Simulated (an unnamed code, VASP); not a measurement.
# Ga2Se3: VASP beside the unnamed code, part 2 of 2

Wanted: the spread between two codes on one cell, functional and k mesh. The cell is taken from a series of runs on this material, whose earlier steps may have relaxed, scaled, displaced or heated it; both programs get it as it stands.

VASP 6.6.1 and the unnamed code.

So far. Step 2 (VASP: single point, PBE0): The run ends at a pressure of 0.58 GPa, with forces up to 0.35 eV/Å.

### 3. The unnamed code: single point, PBE0

Level of this step: the unnamed code beside VASP: Kohn-Sham DFT, plane waves, PBE0 (unnamed code).

The unnamed code runs on its PAW soft_1 files.

The same cell, functional and mesh now go to the unnamed code, which takes its cutoff from its data sets.

The input, input.yaml:

```yaml
crystal:
  lattice:
    - [3.33, -5.825, 0.0]
    - [3.33, 5.825, 0.0]
    - [-2.0713146338, 0.0, 6.3297121331]
  atoms:
    - { symbol: Ga, position: [0.2131, 0.7267, 0.9967] }
    - { symbol: Ga, position: [0.7267, 0.2131, 0.4967] }
    - { symbol: Ga, position: [0.5798, 0.4202, 0.0] }
    - { symbol: Ga, position: [0.4202, 0.5798, 0.5] }
    - { symbol: Se, position: [0.6161, 0.1017, 0.1073] }
    - { symbol: Se, position: [0.1017, 0.6161, 0.6073] }
    - { symbol: Se, position: [0.2504, 0.414, 0.1116] }
    - { symbol: Se, position: [0.414, 0.2504, 0.6116] }
    - { symbol: Se, position: [0.9481, 0.7895, 0.1368] }
    - { symbol: Se, position: [0.7895, 0.9481, 0.6368] }
kpoints:
  mp_grid: { grid: [4, 4, 2] }
  band_path:
    path:
      - [0.0, 0.0, 0.0]
      - [-0.5, 0.5, 0.0]
      - [-0.5, 0.5, 0.5]
      - [0.0, 0.0, 0.5]
      - [-0.5, 0.0, 0.5]
      - [-0.5, 0.0, 0.0]
    npoints: 1
hamiltonian:
  xc: pbe0
  pseudopotentials: { kind: paw, paw: { folder: soft_1 } }
scf:
  occupations: { method: fixed }
  n_extra_bands: 7
output:
  eigenvalues: true
  write_density: true
  write_potential: true
  elf: true
  volumetric_format: npy
```

The run is started by

```bash
dft run input.yaml --threads 3 --pin off --max-ram 92160MiB --backend cuda --events-out ev --progress --plain --runs-dir out --devices 1 --max-vram 13GiB
```

Numbers of over 12 decimals in the logs are rounded to 6 here.

What it wrote:

```text
scf.n_extra_bands = 7 over 74 filled bands (N_el = 148.0): the run solves 81 bands
GPUs: using 1 of 1 available (devices: 1).
Engine: dft, x86_64-unknown-linux-gnu
Pseudopotentials: kind: paw
Pseudopotential: Ga, paw, valence charge 13, recommended cutoff 420 eV (normal), soft_1/Ga.paw
Pseudopotential: Se, paw, valence charge 16, recommended cutoff 420 eV (normal), soft_1/Se.paw
Functional definition: PBE0
  parameter a = 0.25
  parameter kappa = 0.804
  parameter beta = 0.066725
  exchange = (1 - a)*pbe_x(kappa = kappa, mu = beta*pi^2/3) + a*exact_x
  correlation = pbe_c(beta = beta)
davidson cushion auto → on  (no smearing: the cushion is to keep the highest requested band from converging to the state above it; pin scf.eigensolver.cushion to override)
device memory: the entry about to start is reckoned to put 4.4 GiB on a device that reports 25.4 GiB free (of which the cap on the GPU budget leaves the run 13.0 GiB)
GPU FFT provider: cuFFT
GPU libraries: cuBLAS 13.8.2, cuFFT 12.4.0, cuSOLVER 12.3.4
Crystal: 10 atoms, lattice volume = 245.558 Å³
Basis set: ecut = 420 eV, 4803 PW (Γ)
Bands: 81, of which v1, the nominal top of the filled ones, is band 74 counted from 1 (73 counted from 0)
Symmetry: 2 space group operations
Space group: Cc (ITA 9), of the structure as read, at distance tolerance 6.3e-5 Å
k-points: 14 of 32 (time reversal used)
Non-local potential: Ga, projectors of the file, l = 0: 2, l = 1: 2, l = 2: 3, l = 3: 1
Non-local potential: Se, projectors of the file, l = 0: 2, l = 1: 2, l = 2: 3, l = 3: 1
PAW form: soft (Blöchl's): semilocal exchange-correlation on the pseudo side does not see the compensation charge
PAW frozen core: Ga, regenerated for the run's functional, and the local potential with it (the file was generated under x = pbe(κ = 0.804, μ = 0.219515), c = pbe(β = 0.066725))
PAW frozen core: Se, regenerated for the run's functional, and the local potential with it (the file was generated under x = pbe(κ = 0.804, μ = 0.219515), c = pbe(β = 0.066725))
PAW one-centre angular grid: Ga, 590 points (default); XC on 64 Gauss nodes
PAW one-centre angular grid: Se, 590 points (default); XC on 64 Gauss nodes
Initial density: superposition of atomic densities (chi_scale 0.1, normalization cell, long waves kept (reshape's long-wave potential 0.06 eV rms))
Initial wavefunctions: pseudopotential atomic-orbital guess
GPU buffer pool allocated for 91125 grid points (all kernels)
GPU transforms: local potential and band sums: pruned to the plane-wave sphere, on 45×45×45
Functional: x = pbe(κ = 0.804, μ = 0.219515), c = pbe(β = 0.066725), warm-up for x = 0.75 pbe(κ = 0.804, μ = 0.219515) + 0.25 exact, c = pbe(β = 0.066725)
SCF iter   1: F=—  HF=-47954.069332 eV  |F-HF|=—  |Δ(HF+E_count)|=         —  Δρ=5.62e-2  dr2=5.80e0  ethr=1.00e-1  ⟨swp⟩=4.2  Hψ=3072  notcnv=0
preconditioner: auto → none  [insulator: Δε(μ)=1.120 eV  Ē_g=13.876 eV  n_scr=64 (ndim 8)  ℏωp=22.2 eV  f_vac=0.016]
SCF iter   2: F=—  HF=-47952.756372 eV  |F-HF|=—  |Δ(HF+E_count)|=    1.31e0  Δρ=1.85e-2  dr2=8.31e-1  ethr=3.92e-3  ⟨swp⟩=5.0  Hψ=3340  notcnv=0  defer=3
SCF iter   3: F=—  HF=-47952.406606 eV  |F-HF|=—  |Δ(HF+E_count)|=   3.50e-1  Δρ=1.21e-2  dr2=2.24e-1  ethr=5.61e-4  ⟨swp⟩=3.3  Hψ=3167  notcnv=0  defer=2
SCF iter   4: F=—  HF=-47952.352599 eV  |F-HF|=—  |Δ(HF+E_count)|=   5.40e-2  Δρ=5.05e-3  dr2=4.25e-2  ethr=1.51e-4  ⟨swp⟩=2.5  Hψ=2517  notcnv=0
iter 5 solved again at ethr=9.38e-7 eV; its pass at ethr=2.87e-5 eV (dr2=1.39e-3 eV) is discarded
SCF iter   5: F=—  HF=-47952.343335 eV  |F-HF|=—  |Δ(HF+E_count)|=   9.26e-3  Δρ=1.01e-3  dr2=1.31e-3  ethr=9.38e-7  ⟨swp⟩=4.0  Hψ=6413  notcnv=0
SCF iter   6: F=—  HF=-47952.343424 eV  |F-HF|=—  |Δ(HF+E_count)|=   8.96e-5  Δρ=2.85e-4  dr2=1.78e-4  ethr=8.83e-7  ⟨swp⟩=3.8  Hψ=3221  notcnv=0
SCF iter   7: F=-47952.343508 eV  HF=-47952.343513 eV  |F-HF|=4.73e-6  |Δ(HF+E_count)|=   8.82e-5  Δρ=7.88e-5  dr2=1.61e-5  ethr=1.21e-7  ⟨swp⟩=4.0  Hψ=3435  notcnv=0
SCF 1 stopped early in 7 iterations: F = -47952.343508 eV  dr2 = 1.61e-5
  greatest PAW one-centre occupation: 1.000 electrons in one spin orbital (limit 2), on the Se atom at site 9 (counted from 0), in its partial waves of l = 2
device memory: the entry about to start is reckoned to put 5.4 GiB (of the 5.5 GiB reckoned in all, the device holds 0.1 GiB already) on a device that reports 25.3 GiB free (of which the cap on the GPU budget leaves the run 12.9 GiB)
GPU FFT provider: cuFFT
GPU libraries: cuBLAS 13.8.2, cuFFT 12.4.0, cuSOLVER 12.3.4
Initial density: handed on by an earlier stage of this run
Initial wavefunctions: those handed on with the density
GPU buffer pool allocated for 91125 grid points (all kernels)
GPU transforms: local potential and band sums: pruned to the plane-wave sphere, on 45×45×45
Functional: x = 0.75 pbe(κ = 0.804, μ = 0.219515) + 0.25 exact, c = pbe(β = 0.066725)
Exchange kernel: α = 0.2500, full range, Wigner–Seitz truncation, v(0) = 13121.2264 eV·Å³, q-mesh 4×4×2, nearest image of the exchange supercell L = 13.32 Å, pair-density grid 30×30×30, without the augmentation charges, whose exchange is taken in its separable form by FFT convolution over the k-point mesh (sized by the pseudopotential files, 40×40×45 at the most), smooth part of the exact exchange by density-matrix convolution in up to 5.63 GiB of GPU memory as planned if the GPU has room (build and FFT work areas not counted)
Frozen-core exchange: fock
SCF iter   1: F=—  HF=-47963.507346 eV  |F-HF|=—  |Δ(HF+E_count)|=         —  Δρ=1.15e-2  dr2=1.41e-1  ethr=1.09e-7  ⟨swp⟩=9.6  Hψ=7165  notcnv=0
preconditioner: auto → none  [insulator: Δε(μ)=2.747 eV  Ē_g=16.087 eV  n_scr=64 (ndim 8)  ℏωp=22.2 eV  f_vac=0.074]
SCF iter   2: F=—  HF=-47963.432562 eV  |F-HF|=—  |Δ(HF+E_count)|=   7.48e-2  Δρ=2.09e-3  dr2=1.54e-2  ethr=1.09e-7  ⟨swp⟩=5.4  Hψ=5650  notcnv=0
SCF iter   3: F=—  HF=-47963.497956 eV  |F-HF|=—  |Δ(HF+E_count)|=   6.54e-2  Δρ=2.34e-3  dr2=6.06e-3  ethr=1.09e-7  ⟨swp⟩=5.1  Hψ=5207  notcnv=0
SCF iter   4: F=—  HF=-47963.497497 eV  |F-HF|=—  |Δ(HF+E_count)|=   4.59e-4  Δρ=6.09e-4  dr2=8.02e-4  ethr=1.09e-7  ⟨swp⟩=4.0  Hψ=4082  notcnv=0
SCF iter   5: F=—  HF=-47963.500109 eV  |F-HF|=—  |Δ(HF+E_count)|=   2.61e-3  Δρ=3.38e-4  dr2=3.07e-4  ethr=1.09e-7  ⟨swp⟩=4.3  Hψ=3873  notcnv=0
SCF iter   6: F=-47963.500029 eV  HF=-47963.500047 eV  |F-HF|=1.80e-5  |Δ(HF+E_count)|=   6.28e-5  Δρ=5.37e-5  dr2=3.58e-5  ethr=1.09e-7  ⟨swp⟩=3.4  Hψ=3170  notcnv=0
SCF 2 stopped early in 6 iterations: F = -47963.500029 eV  dr2 = 3.58e-5
hybrid outer 1: dexx = +7.594e-2 eV, tail = 5.38e-4 eV
GPU FFT provider: cuFFT
GPU libraries: cuBLAS 13.8.2, cuFFT 12.4.0, cuSOLVER 12.3.4
GPU buffer pool allocated for 91125 grid points (all kernels)
GPU transforms: local potential and band sums: pruned to the plane-wave sphere, on 45×45×45
Exchange kernel: α = 0.2500, full range, Wigner–Seitz truncation, v(0) = 13121.2264 eV·Å³, q-mesh 4×4×2, nearest image of the exchange supercell L = 13.32 Å, pair-density grid 30×30×30, without the augmentation charges, whose exchange is taken in its separable form by FFT convolution over the k-point mesh (sized by the pseudopotential files, 40×40×45 at the most), smooth part of the exact exchange by density-matrix convolution in up to 5.63 GiB of GPU memory as planned if the GPU has room (build and FFT work areas not counted)
Frozen-core exchange: fock
SCF iter   1: F=—  HF=-47963.499976 eV  |F-HF|=—  |Δ(HF+E_count)|=         —  Δρ=6.53e-5  dr2=1.11e-5  ethr=1.82e-6  ⟨swp⟩=3.5  Hψ=2600  notcnv=0
preconditioner: auto → none  [insulator: Δε(μ)=2.785 eV  Ē_g=15.995 eV  n_scr=64 (ndim 8)  ℏωp=22.2 eV  f_vac=0.075]
SCF iter   2: F=—  HF=-47963.500016 eV  |F-HF|=—  |Δ(HF+E_count)|=   3.96e-5  Δρ=4.47e-5  dr2=4.30e-6  ethr=4.04e-9  ⟨swp⟩=5.3  Hψ=4813  notcnv=0  defer=2
SCF iter   3: F=—  HF=-47963.500015 eV  |F-HF|=—  |Δ(HF+E_count)|=   1.01e-6  Δρ=2.01e-5  dr2=1.08e-6  ethr=2.39e-9  ⟨swp⟩=3.0  Hψ=2762  notcnv=0
SCF iter   4: F=—  HF=-47963.500019 eV  |F-HF|=—  |Δ(HF+E_count)|=   3.59e-6  Δρ=5.83e-6  dr2=1.23e-7  ethr=2.57e-10  ⟨swp⟩=5.5  Hψ=3631  notcnv=0  defer=2
iter 5 solved again at ethr=1.22e-12 eV; its pass at ethr=5.04e-11 eV (dr2=1.80e-9 eV) is discarded
SCF iter   5: F=-47963.500018 eV  HF=-47963.500018 eV  |F-HF|=1.91e-9  |Δ(HF+E_count)|=   2.32e-8  Δρ=8.35e-7  dr2=1.74e-8  ethr=1.98e-12 (applied; sched 1.22e-12)  ⟨swp⟩=4.0  Hψ=5945  notcnv=0
SCF 3 converged in 5 iterations: F = -47963.500018 eV  dr2 = 1.74e-8
hybrid outer 2: dexx = +1.683e-5 eV, tail = 5.13e-7 eV, Δε = 5.53e-3 eV (about 2.24e-4 eV left of the loop's levels)
device memory: the entry about to start is reckoned to put 1.6 GiB on a device that reports 37.9 GiB free (of which the cap on the GPU budget leaves the run 13.0 GiB)
NSCF: frozen V_eff on 6 k-points
hybrid SCF converged: 2 outer / 11 inner (+7 warm-up), last move |dexx| = 1.68e-5 eV, tail = 5.13e-7 eV
Stability not checked: this state was not tested for a lower state beside it, because the functional holds exact exchange (a hybrid, or Hartree-Fock), whose exchange loop this test does not read (fock_operator; see scf.lower_state_search)
Free energy (F): -47963.500003 eV
Frozen-core exchange: fock
Harris-Foulkes:  -47963.500003 eV  (|F-HF|=1.91e-9)
Internal energy: -47963.500003 eV  (E = F + TS)
E sigma→0 (E₀):  -47963.500003 eV
Fermi energy:    5.872568 eV
--- Per-component energies (eV) ---
  E_band       = -3174.046064
  E_kinetic    = 1103.351438
  E_local      = -22956.139136  (includes V_loc(G=0)·N_el)
  E_nonlocal   = -2495.876997
  E_hartree    = 12607.686327
  E_xc         = -587.067185
  E_vxc        = -589.449856  (∫ρ·V_xc dr)
  E_exx        = -663.722950  (= α·E_x^exact, valence–valence)
  E_paw        = -20273.565338  (= ΣΔE_a)
  E_vpaw       = -2123.854030  (= ΣTr[D̂ρ^β])
  E_aug_tail   = -0.003114  (compensation charges beyond the density's cutoff)
  E_ewald      = -14691.835058
  E_core_change = -6.327990  (= ΣΔE_core)
  E_smearing   = -0.000000  (= −TS)
  E_closure    = -0.000000  (closes the sum)
  Σ components = -47963.500003   (vs F -47963.500003, Δ=0.00e0)
--- Band table (eV; the first three rows and the last of 14) ---
  k-point 0: bands = [... 70 lower, 4.8298, 5.3900, 5.7016, 5.8726, 8.6581, 9.2548, 10.0120, 10.5327, ... 3 higher]
  k-point 1: bands = [... 70 lower, 4.9011, 4.9011, 5.4383, 5.4383, 9.7196, 9.7196, 10.2961, 10.2961, ... 3 higher]
  k-point 2: bands = [... 70 lower, 4.2840, 4.5692, 5.3138, 5.7678, 9.6315, 10.1793, 10.6149, 10.7680, ... 3 higher]
  k-point 13: bands = [... 70 lower, 4.0096, 4.0096, 4.9481, 4.9481, 10.2027, 10.2027, 10.3901, 10.3901, ... 3 higher]
```

Elapsed: 41 s, on 1 × NVIDIA H100 80GB HBM3 (shared by up to 6 runs) with 3 threads of AMD EPYC 7R13 (Zen 3), shared host; peak memory 1.8 GiB.

Reading the cycles: dr2 is the Hartree energy of the density residual (eV), the measure of convergence; HF is the Harris–Foulkes estimate of the energy, which meets the free energy F at convergence.

### 4. Comparison

Known differences besides the potentials themselves: exact exchange at q = 0 is treated differently, which shows on coarse meshes; VASP keeps PBE cores, the unnamed code makes them for the functional; fixed occupations in the unnamed code, narrow Gaussian smearing in VASP; the data sets hold 148 valence electrons in the unnamed code (on its PAW soft_1 files) and 88 in VASP; the cutoff is 420 eV in the unnamed code and 400 eV in VASP; VASP takes a coarser grid for exact exchange (PRECFOCK = Fast). Total energies have different zeros and are not compared.

Both answers:

```
              quantity  unnamed  VASP  difference
gap on the k mesh (eV)   2.786  2.797      -0.012
```

A gap on the mesh is an upper bound, since the band edges may lie between its points.

### 5. Summary of results

| Quantity | Value |
| --- | --- |
| difference in gap on the k mesh (single point, PBE0) | -0.012 eV |

**Reading.** The difference in gap on the k mesh is -0.012 eV (single point, PBE0), within the 0.08 eV picked in this series as the mark of a large difference. The data sets hold unlike numbers of valence electrons (148 in the unnamed code and 88 in VASP), so part of the differences may come from the potentials. How closely two codes agree says nothing of how well the functional describes the real material.

[Lines on the potential files, build, host, timing and source positions are cut from VASP's logs without a mark.]

[Logs are printed without paths, hosts, clocks, repeated set-up lines and the standing remarks that a program may print on its own settings, such as how far it seeks lower states.]

[Hosts, paths, dates, database ids (printed as entryN), source tags and the programs' standing remarks are cut or masked in the printed files.]

[VASP runs that did not converge can be left out without a line of their own.]
